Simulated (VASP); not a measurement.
# LaAlGe: cell size against the level of theory, part 3 of 3

How close do the usual functionals, with and without dispersion, come to the cell of LaAlGe? The start is a cell from a database of measured crystal structures.

VASP 6.6.1, plane waves and PAW; the level of theory is named at each step.

So far. Step 4 (Relaxation with PBE): It ends at 23.66 Å³/atom, +1.8 % from the start, with -0.02 GPa left. The conventional cell has a = 4.375 and c = 14.832 Å. Step 5 (Relaxation with r2SCAN): It ends at 23.52 Å³/atom, +1.3 % from the start, with -0.01 GPa left. The conventional cell has a = 4.376 and c = 14.738 Å.

## Step 6: Relaxation with PBEsol + D3(BJ)

This step: PBEsol with D3(BJ); plane waves and PAW (La, Al, Ge_d) (VASP 6.6.1).

A dispersion term adds the long-range attraction that semilocal functionals lack. D3 with Becke-Johnson damping keeps a finite attraction at short range.

INCAR

```
SYSTEM = LaAlGe
PREC = Accurate
ENCUT = 520
EDIFF = 1E-06
NELM = 100
ISMEAR = -1
SIGMA = 0.05
LREAL = .FALSE.
ALGO = Normal
GGA = PS
IVDW = 12
NBANDS = 34
LASPH = .TRUE.
LORBIT = 11
LWAVE = .FALSE.
LCHARG = .FALSE.
KPAR = 2
IBRION = 2
NSW = 60
ISIF = 3
EDIFFG = -0.01
```

POSCAR

```
LaAlGe
1.0
    0.0000000000     -4.3360000000      0.0000000000
   -4.3360000000      0.0000000000      0.0000000000
    2.1680000000     -2.1680000000     -7.4140000000
La Al Ge
2 2 2
Direct
    0.0000000000      0.0000000000      0.0000000000
    0.7500000000      0.7500000000      0.5000000000
    0.5823000000      0.4177000000      0.8354000000
    0.3323000000      0.1677000000      0.3354000000
    0.4160000000      0.5840000000      0.1680000000
    0.1660000000      0.3340000000      0.6680000000
```

KPOINTS

```
Automatic mesh
0
Gamma
6 6 6
0 0 0
```

PAW data sets: La, Al and Ge_d (PBE family, release 64).

Run with:

```console
$ mpirun -np 2 vasp_std
```

The program printed:

```text
[banner, memory and clock lines left out]
running    2 mpi-ranks, on    1 nodes
[...]
[... a notice as in an earlier step ...]

 LDA part: xc-table for (Slater+PW92), standard interpolation
 POSCAR, INCAR and KPOINTS ok, starting setup
[...]
entering main loop
       N       E                     dE             d eps       ncg     rms          rms(c)
[... 14 cycles as in an earlier step ...]
   1 F= -.35551468E+02 E0= -.35545406E+02  d E =-.355515E+02
[... from here on, the cycles between the ionic steps are left out ...]
   2 F= -.35606324E+02 E0= -.35601864E+02  d E =-.548561E-01
   3 F= -.35656475E+02 E0= -.35651554E+02  d E =-.105007E+00
   4 F= -.35656441E+02 E0= -.35651536E+02  d E =-.104973E+00
   5 F= -.35658506E+02 E0= -.35653644E+02  d E =-.206516E-02
   6 F= -.35658525E+02 E0= -.35653667E+02  d E =-.208372E-02
   7 F= -.35659148E+02 E0= -.35654342E+02  d E =-.623228E-03
   8 F= -.35659197E+02 E0= -.35654405E+02  d E =-.672233E-03
   9 F= -.35659384E+02 E0= -.35654671E+02  d E =-.187031E-03
  10 F= -.35659386E+02 E0= -.35654665E+02  d E =-.188857E-03
  11 F= -.35659385E+02 E0= -.35654668E+02  d E =-.188386E-03
  12 F= -.35659386E+02 E0= -.35654667E+02  d E =-.188842E-03
  13 F= -.35659416E+02 E0= -.35654708E+02  d E =-.305953E-04
 trial-energy change:   -0.000031  1 .order   -0.000034   -0.000064   -0.000005
 step:   1.0543(harm=  1.0543)  dis= 0.00066  next Energy=   -35.659420 (dE=-0.344E-04)
 reached required accuracy - stopping structural energy minimisation
```

It took 9.5 min on 2 MPI ranks of Intel Xeon Platinum 8259CL at 2.50GHz (Skylake/Cascade Lake), shared host; peak memory 0.69 GiB.

Parts of OUTCAR (step 6):

```text
 Edisp (eV)   -2.52939

 Edisp (eV)   -2.52911

  Total      -0.00092    -0.00092     0.00897     0.00000     0.00000     0.00000
  in kB      -0.01122    -0.01122     0.10903     0.00000     0.00000     0.00000
  external pressure =        0.03 kB  Pullay stress =        0.00 kB

 POSITION                                       TOTAL-FORCE (eV/Angst)
 -----------------------------------------------------------------------------------
      0.00000     -4.24753     -0.01265         0.000000     -0.000000      0.000035
     -2.12376     -4.24753     -3.66489         0.000000     -0.000000      0.000035
     -0.00000     -4.24753     -6.09491        -0.000000      0.000000      0.002938
     -0.00000     -2.12376     -2.44267        -0.000000      0.000000      0.002938
     -2.12376     -2.12376     -1.22177         0.000000     -0.000000     -0.002973
     -0.00000     -2.12376     -4.87402         0.000000     -0.000000     -0.002973
 -----------------------------------------------------------------------------------
    total drift:                                0.000253     -0.000252      0.002402

  FREE ENERGIE OF THE ION-ELECTRON SYSTEM (eV)
  ---------------------------------------------------
  free  energy   TOTEN  =       -35.6594164478 eV

  energy  without entropy=      -35.6499998791  energy(sigma->0) =      -35.65470816

[... 2 parts as in an earlier step ...]

[... 2 further parts left out ...]
[key lines of the parts left out:]
E-fermi :   8.2534
```

The gap is read on the k-mesh alone, so it is an upper bound where the band edges lie off the mesh. The gap is under twice the smearing width, so the edge states are partly filled and the run can't tell a small gap from a semimetal.

It ends at 21.96 Å³/atom, -5.5 % from the start, with 0.00 GPa left. The conventional cell has a = 4.248 and c = 14.609 Å. Against plain PBEsol, the dispersion term moves a by -1.5 % and c by -0.8 %.

## Step 7: The cells as a table

This step: relaxed cells at several levels; plane waves and PAW (VASP 6.6.1).

Derived from the runs above.

Lengths are those of the conventional cell; cost is the wall time of each run, as given at its step, times its ranks, without the set-up around it. Results by level, by row:

```csv
level,volume (Å³/atom),change from the start (%),a (Å),c (Å),cost (core minutes)
PBEsol,22.81,-1.8,4.312,14.72,8.73
LDA,22.31,-4,4.28,14.62,10.8
PBE,23.66,1.8,4.375,14.83,9.6
r2SCAN,23.52,1.3,4.376,14.74,28.7
PBEsol + D3(BJ),21.96,-5.5,4.248,14.61,19
```

## Step 8: Summary of results

```json
{
 "volume, PBEsol": "22.81 Å³/atom",
 "volume, LDA": "22.31 Å³/atom",
 "volume, PBE": "23.66 Å³/atom",
 "volume, r2SCAN": "23.52 Å³/atom",
 "volume, PBEsol + D3(BJ)": "21.96 Å³/atom"
}
```

What this shows: For LaAlGe the levels give volumes between 21.96 Å³/atom (PBEsol + D3(BJ)) and 23.66 Å³/atom (PBE), a spread of 7.7 %, while the cost of the finished runs spans a factor of 3.3. Within 1 % of experiment on every length: PBEsol, PBE and r2SCAN. The nearest, PBEsol, is among the cheap ones. Thermal and zero-point expansion, often some tenths of a per cent in length, bear on this order: with the measured lengths lowered by an assumed 0.4 % the nearest is still PBEsol. The costs hold the number of ionic steps as well as the price of the functional. Adding D3(BJ) to PBEsol changes the volume by -3.7 % (a by -1.5 % and c by -0.8 %). Within 0.02 Å all end in space group I4_1md; the runs can't lower the symmetry of the start. Each is a single relaxation on the plane waves of the start cell, so larger changes of volume carry a basis-set error that was not tested here.

Computed beside measured:

| quantity | measured | PBEsol | LDA | PBE | r2SCAN | PBEsol + D3(BJ) |
| --- | --- | --- | --- | --- | --- | --- |
| lattice constant a (Å) | 4.3337 | 4.312 (-0.5 %) | 4.280 (-1.2 %) | 4.375 (+1.0 %) | 4.376 (+1.0 %) | 4.248 (-2.0 %) |
| lattice constant c (Å) | 14.8097 | 14.721 (-0.6 %) | 14.617 (-1.3 %) | 14.832 (+0.2 %) | 14.738 (-0.5 %) | 14.609 (-1.4 %) |

Measured values from arxiv:1808.04434 (2018).

How well it matches: For the lattice constant a, of the levels listed nearest comes PBEsol (-0.5 %, good agreement) and farthest PBEsol + D3(BJ) (-2.0 %, a clear miss). For the lattice constant c, of the levels listed nearest comes PBE (+0.2 %, good agreement) and farthest PBEsol + D3(BJ) (-1.4 %, fair agreement). The grades are ours: good and fair within 0.7 and 1.5 % for the lattice constant a and 0.8 and 2 % for the lattice constant c. For lattice constants the calculation has a static lattice, without zero-point motion or thermal expansion (measured at up to 250 K).

[Lines on the potential files, build, host, timing and source positions are cut from VASP's logs without a mark.]

[Logs are printed without paths, hosts, clocks, repeated set-up lines and the standing remarks that a program may print on its own settings, such as how far it seeks lower states.]

[Hosts, paths, dates, database ids (printed as entryN), source tags and the programs' standing remarks are cut or masked in the printed files.]

[A measured line is paired with the nearest computed mode of its activity, which favours agreement.]

[In band tables of VASP the shares of atoms and orbitals are scaled to a sum of 1 inside the atoms' spheres.]
